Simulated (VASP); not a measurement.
# H2C3INF2 (P-1) in VASP: single point with PBE

Aim: the single point of H2C3INF2 with PBE.

Program: VASP 6.6.1. These are calculated values, not measurements. Logs are shortened: lines on timing, memory, paths and dates and some standing lists are left out, and cuts for length are marked.

## (1) The cell of the first run

The typed cell holds 18 atoms: a = 6.254 Å, b = 6.440 Å, c = 7.507 Å, α = 106.84°, β = 107.54°, γ = 93.92°.

## (2) Single point, PBE

INCAR reads:

```
SYSTEM = H2C3INF2
PREC = Accurate ; ENCUT = 520
EDIFF = 1E-6 ; ISMEAR = -1
SIGMA = 0.02 ; LREAL = Auto
LASPH = .TRUE. ; NELM = 60
ALGO = Normal ; ISIF = 2
LWAVE = .FALSE. ; LCHARG = .TRUE.
GGA = PE ; LELF = .TRUE.
LVHAR = .TRUE. ; NBANDS = 55
```

KPOINTS reads:

```
regular mesh
0
G
  4 4 4
  0 0 0
```

POSCAR reads:

```
H2C3INF2
1.0
    6.2536000000      0.0000000000      0.0000000000
   -0.4408424382      6.4251943188      0.0000000000
   -2.2616811511     -2.3353586578      6.7661985783
I F N C H
2 4 2 6 4
Direct
    0.1943900000      0.2065900000      0.8310200000
    0.8056100000      0.7934100000      0.1689800000
    0.0461000000      0.2621000000      0.1699000000
    0.9539000000      0.7379000000      0.8301000000
    0.7668000000      0.1089000000      0.8933000000
    0.2332000000      0.8911000000      0.1067000000
    0.4265000000      0.3869000000      0.6092000000
    0.5735000000      0.6131000000      0.3908000000
    0.3595000000      0.5733000000      0.5956000000
    0.6405000000      0.4267000000      0.4044000000
    0.5691000000      0.3162000000      0.5132000000
    0.4309000000      0.6838000000      0.4868000000
    0.9893000000      0.1133000000      0.9888000000
    0.0107000000      0.8867000000      0.0112000000
    0.2615000000      0.6313000000      0.6613000000
    0.7385000000      0.3687000000      0.3387000000
    0.6226000000      0.1865000000      0.5202000000
    0.3774000000      0.8135000000      0.4798000000
```

Potentials or basis: VASP PAW PBE potentials, release 64 (I, F, N, C, H).

Command:

```bash
cat potpaw_PBE.64/I/POTCAR potpaw_PBE.64/F/POTCAR potpaw_PBE.64/N/POTCAR potpaw_PBE.64/C/POTCAR potpaw_PBE.64/H/POTCAR > POTCAR
mpirun -np 1 vasp_std > vasp.out
```

OUTCAR:

```text
SYSTEM = H2C3INF2
   PREC = Accurate
   ENCUT = 520
   EDIFF = 1E-6
   ISMEAR = -1
   LREAL = Auto
   LASPH = .TRUE.
   NELM = 60
   ISIF = 2
   GGA = PE

 ion  position               nearest neighbor table
   1  0.194  0.207  0.831-  13 2.15
   2  0.806  0.793  0.169-  14 2.15
   3  0.046  0.262  0.170-  13 1.34
   4  0.954  0.738  0.830-  14 1.34
   5  0.767  0.109  0.893-  13 1.35
   6  0.233  0.891  0.107-  14 1.35
   7  0.426  0.387  0.609-   9 1.32  11 1.33
   8  0.574  0.613  0.391-  10 1.32  12 1.33
   9  0.359  0.573  0.596-  15 0.93   7 1.32  12 1.37
  10  0.641  0.427  0.404-  16 0.93   8 1.32  11 1.37
  11  0.569  0.316  0.513-  17 0.93   7 1.33  10 1.37
  12  0.431  0.684  0.487-  18 0.93   8 1.33   9 1.37
  13  0.989  0.113  0.989-   3 1.34   5 1.35  14 1.53   1 2.15
  14  0.011  0.887  0.011-   4 1.34   6 1.35  13 1.53   2 2.15
  15  0.261  0.631  0.661-   9 0.93
  16  0.739  0.369  0.339-  10 0.93
  17  0.623  0.187  0.520-  11 0.93
  18  0.377  0.813  0.480-  12 0.93

  LATTYP: Found a triclinic cell.
 ALAT       =     6.2536000000
 B/A-ratio  =     1.4837753494
 C/A-ratio  =     1.2003805808
 COS(alpha) =     0.0019462014
 COS(beta)  =     0.3012883359
 COS(gamma) =     0.7214664847

  Lattice vectors:

 A1 = (   6.2536000000,   0.0000000000,   0.0000000000)
 A2 = (   6.6944424382,  -6.4251943188,   0.0000000000)
 A3 = (   2.2616811511,   2.3353586578,  -6.7661985783)

Analysis of symmetry for initial positions (statically):
=====================================================================
 Subroutine PRICEL returns:
 Original cell was already a primitive cell.

 Routine SETGRP: Setting up the symmetry group for a
 triclinic supercell.

 Subroutine GETGRP returns: Found  2 space group operations
 (whereof  2 operations were pure point group operations)
 out of a pool of  2 trial point group operations.

The static configuration has the point symmetry S_2 .

Analysis of symmetry for dynamics (positions and initial velocities):
=====================================================================
 Subroutine PRICEL returns:
 Original cell was already a primitive cell.

 Routine SETGRP: Setting up the symmetry group for a
 triclinic supercell.

 Subroutine GETGRP returns: Found  2 space group operations
 (whereof  2 operations were pure point group operations)
 out of a pool of  2 trial point group operations.

The dynamic configuration has the point symmetry S_2 .

 Subroutine INISYM returns: Found  2 space group operations
 (whereof  2 operations are pure point group operations),
 and found     1 'primitive' translations

----------------------------------------------------------------------------------------

                                     Primitive cell

  volume of cell :     271.8699

  direct lattice vectors                    reciprocal lattice vectors
     6.253600000  0.000000000  0.000000000     0.159907893  0.010971526  0.057237917
    -0.440842438  6.425194319  0.000000000     0.000000000  0.155637316  0.053718340
    -2.261681151 -2.335358658  6.766198578     0.000000000  0.000000000  0.147793475

  length of vectors
     6.253600000  6.440300000  7.506700000     0.170197203  0.164646999  0.147793475

  position of ions in fractional coordinates (direct lattice)
     0.194390000  0.206590000  0.831020000
     0.805610000  0.793410000  0.168980000
     0.046100000  0.262100000  0.169900000
     0.953900000  0.737900000  0.830100000
     0.766800000  0.108900000  0.893300000
     0.233200000  0.891100000  0.106700000
[... 10 lines left out ...]
     0.622600000  0.186500000  0.520200000
     0.377400000  0.813500000  0.479800000

  ion indices of the primitive-cell ions
   primitive index   ion index
                 1           1
                 2           2
                 3           3
                 4           4
                 5           5
                 6           6
[... 10 lines left out ...]
                17          17
                18          18

----------------------------------------------------------------------------------------

 KPOINTS: regular mesh

Automatic generation of k-mesh.
 Grid dimensions read from file:
 generate k-points for:    4    4    4

 Generating k-lattice:

  Cartesian coordinates                     Fractional coordinates (reciprocal lattice)
     0.039976973  0.002742881  0.014309479     0.250000000  0.000000000  0.000000000
     0.000000000  0.038909329  0.013429585     0.000000000  0.250000000 -0.000000000
     0.000000000  0.000000000  0.036948369     0.000000000  0.000000000  0.250000000

  Length of vectors
     0.042549301  0.041161750  0.036948369

  Shift w.r.t. Gamma in fractional coordinates (k-lattice)
     0.000000000  0.000000000  0.000000000

 Subroutine IBZKPT returns following result:
 ===========================================

 Found     36 irreducible k-points:

 Following reciprocal coordinates:
            Coordinates               Weight
  0.000000  0.000000  0.000000      1.000000
  0.250000  0.000000 -0.000000      2.000000
  0.500000  0.000000 -0.000000      1.000000
  0.000000  0.250000 -0.000000      2.000000
  0.250000  0.250000 -0.000000      2.000000
  0.500000  0.250000  0.000000      2.000000
[... 16 lines left out ...]
  0.000000 -0.250000  0.250000      2.000000
  0.250000 -0.250000  0.250000      2.000000
 [... further k-points ...]
   k-points           NKPTS =     36   k-points in BZ     NKDIM =     36   number of bands    NBANDS=     55
   number of dos      NEDOS =    301   number of ions     NIONS =     18
   total plane-waves  NPLWV = 129024
   dimension x,y,z NGX =    48 NGY =   48 NGZ =   56
   dimension x,y,z NGXF=    96 NGYF=   96 NGZF=  112
   ions per type =               2   4   2   6   4
   NGX,Y,Z   is equivalent  to a cutoff of  12.76, 12.39, 12.40 a.u.
   NGXF,Y,Z  is equivalent  to a cutoff of  25.52, 24.78, 24.80 a.u.
 SYSTEM =  H2C3INF2
   PREC   = accura    normal or accurate (medium, high low for compatibility)
   ISTART =      0    job   : 0-new  1-cont  2-samecut
   ICHARG =      2    charge: 1-file 2-atom 10-const
   ISPIN  =      1    spin polarized calculation?
   LNONCOLLINEAR =      F non collinear calculations
   LSORBIT =      F    spin-orbit coupling
   LASPH  =      T    aspherical Exc in radial PAW
   ENCUT  =  520.0 eV  38.22 Ry    6.18 a.u.  11.63 11.97 13.96*2*pi/ulx,y,z
   NELM   =     60;   NELMIN=  2; NELMDL= -5     # of ELM steps
   EDIFF  = 0.1E-05   stopping-criterion for ELM
   LREAL  =      T    real-space projection
   EDIFFG = 0.1E-04   stopping-criterion for IOM
   NSW    =      0    number of steps for IOM
   IBRION =     -1    ionic relax: 0-MD 1-quasi-New 2-CG
   NFREE  =      0    steps in history (QN), initial steepest desc. (CG)
   ISIF   =      2    stress and relaxation
   ISYM   =      2    0-nonsym 1-usesym 2-fastsym
   POTIM  = 0.5000    time-step for ionic-motion
   TEBEG  =    0.0;   TEEND  =   0.0 temperature during run
   PSTRESS=    0.0 pullay stress
   NELECT =      80.0000    total number of electrons
   NUPDOWN=      -1.0000    fix difference up-down
   EMIN   =  10.00;   EMAX   =-10.00  energy-range for DOS
   EFERMI =   0.00;   METHOD = LEGACY
   ISMEAR =    -1;   SIGMA  =   0.02  broadening in eV -4-tet -1-fermi 0-gaus
   EFERMI_NEDOS =   21; number of points for ismear=-14 and -15
   IALGO  =     38    algorithm
   IMIX   =      4    mixing-type and parameters
     AMIX     =   0.40;   BMIX     =  1.00
     AMIX_MAG =   1.60;   BMIX_MAG =  1.00
  volume/ion in A,a.u.               =      15.10       101.93
  Fermi-wavevector in a.u.,A,eV,Ry     =   1.088891  2.057706 16.132209  1.185684
  Thomas-Fermi vector in A             =   2.225083
   LORBIT       =      0    0 simple, 1 ext, 2 COOP (PROOUT), +10 PAW based schemes
   GGA     = PE    functional components
   LHFCALC =     F    Hartree Fock is set to
   AEXX    =    0.0000 exact exchange contribution
   IVDW    =     0    specifies the selected vdW correction
   LEPSILON=     F    determine dielectric tensor
   LRPA    =     F    only Hartree local field effects (RPA)
 non-spin polarized calculation
  energy-cutoff  :      520.00
  volume of cell :      271.87
 maximum number of plane-waves:      7368
 NGX is ok and might be reduce to    48
   NGX = 23   NGY = 23   NGZ = 27

 number of electron      80.0000003 magnetization

 Free energy of the ion-electron system (eV)
  ---------------------------------------------------
  ext. energy  EPLUGINS =         0.00000000
  ---------------------------------------------------
  free energy    TOTEN  =      -100.10333648 eV

  energy without entropy =     -100.10333648  energy(sigma->0) =     -100.10333648

 E-fermi :   0.3443     XC(G=0):  -7.8102

 val. band max:       -0.1042952896   @ k =   0.5000   0.0000   0.5000
 cond. band min:       3.0252965970   @ k =   0.5000   0.5000  -0.0000
 fundamental gap:      3.1295918866
 Fermi energy:         0.3442794781

 k-point     1 :       0.0000    0.0000    0.0000
  band No.  band energies     occupation
      1     -26.8679      2.00000
      2     -26.4122      2.00000
      3     -25.1302      2.00000
      4     -24.8399      2.00000
      5     -19.2788      2.00000
      6     -17.3296      2.00000
[... 44 lines left out ...]
     51       8.2351      0.00000
     52       8.3250      0.00000

 k-point     2 :       0.2500    0.0000   -0.0000
  band No.  band energies     occupation
      1     -26.8677      2.00000
      2     -26.4122      2.00000
      3     -25.1304      2.00000
      4     -24.8398      2.00000
      5     -19.2778      2.00000
      6     -17.3303      2.00000
[... 44 lines left out ...]
     51       8.2454      0.00000
     52       8.4380      0.00000
[... 1153 lines left out ...]
     51       8.1726      0.00000
     52       8.4364      0.00000

 k-point    24 :       0.2500   -0.2500    0.2500
  band No.  band energies     occupation
      1     -26.8671      2.00000
      2     -26.4130      2.00000
      3     -25.1303      2.00000
      4     -24.8402      2.00000
      5     -19.2756      2.00000
      6     -17.3333      2.00000
[... 44 lines left out ...]
     51       7.9809      0.00000
     52       8.1568      0.00000

 [... further k-points ...]

 [bands above 52 left out]

------------------------ aborting loop because EDIFF is reached ----------------------------------------

  FORCE on cell =-STRESS in cart. coord.  units (eV):
  Direction    XX          YY          ZZ          XY          YZ          ZX
  --------------------------------------------------------------------------------------
  -------------------------------------------------------------------------------------
  Total       20.1623135     22.9818591     10.0146491    -10.1376147      0.3462582     -6.8624215
  in kB      118.8200797    135.4361609     59.0180989    -59.7427565      2.0405606    -40.4414638
  external PRESSURE =     104.4247798 kB  Pullay stress =       0.0000000 kB

 VOLUME and BASIS-vectors are now :
 -----------------------------------------------------------------------------
  energy-cutoff  :      520.00
  volume of cell :      271.87
      direct lattice vectors                 reciprocal lattice vectors
     6.253600000  0.000000000  0.000000000     0.159907893  0.010971526  0.057237917
    -0.440842438  6.425194319  0.000000000     0.000000000  0.155637316  0.053718340
    -2.261681151 -2.335358658  6.766198578     0.000000000  0.000000000  0.147793475

 POSITION                                       TOTAL-FORCE (eV/Angst)
 -----------------------------------------------------------------------------------
     -0.75494     -0.61335      5.62285         0.426964      0.279719     -0.325405
      4.30602      4.70318      1.14335        -0.426964     -0.279719      0.325405
     -0.21151      1.28727      1.14958        -0.067620      0.638779      1.142081
      3.76259      2.80257      5.61662         0.067620     -0.638779     -1.142081
      2.72689     -1.38647      6.04425        -0.783889      0.358022     -0.550444
      0.82418      5.47631      0.72195         0.783889     -0.358022      0.550444
[... 10 lines left out ...]
      2.63475     -0.01655      3.51978         3.310024     -7.945409      0.546111
      0.91633      4.10639      3.24642        -3.310024      7.945409     -0.546111
 -----------------------------------------------------------------------------------
    total drift:                               -0.000000     -0.000000      0.000000

  FREE ENERGIE OF THE ION-ELECTRON SYSTEM (eV)
  ---------------------------------------------------
  free  energy   TOTEN  =      -100.1033364751 eV

  energy  without entropy=     -100.1033364751  energy(sigma->0) =     -100.10333648
```

It took 9.7 min on 1 thread of Intel Xeon Platinum 8259CL at 2.50GHz (Skylake/Cascade Lake), shared host; peak memory 0.55 GiB.

What came out:

| Item | Value |
| --- | --- |
| Free energy | -100.1033 eV |
| Pressure | 10.4 GPa |
| Largest force | 8.656 eV/Å |
| Band gap on the k mesh | 3.13 eV (least direct gap 3.16 eV) |

Forces on the atoms (eV/Å):
```
I    0.427  0.280 -0.325
I   -0.427 -0.280  0.325
F   -0.068  0.639  1.142
F    0.068 -0.639 -1.142
F   -0.784  0.358 -0.550
F    0.784 -0.358  0.550
N    0.026 -0.869  0.350
N   -0.026  0.869 -0.350
C    6.333 -1.647 -3.660
C   -6.333  1.647  3.660
C   -3.335  6.529 -0.174
C    3.335 -6.529  0.174
C    0.002 -0.451 -0.367
C   -0.002  0.451  0.367
H   -7.350  1.855  4.179
H    7.350 -1.855 -4.179
H    3.310 -7.945  0.546
H   -3.310  7.945 -0.546
```

Caveat: the stress differs along the axes, from 6 to 14 GPa; this functional lacks dispersion, which holds the molecules together, so the pressure and a relaxed volume are unreliable; spin-orbit coupling is left out, which moves the levels of the heavy elements; forces of over 1 eV/Å act on the atoms, so gaps and moduli don't describe the material at rest. A k mesh can miss the band edges.
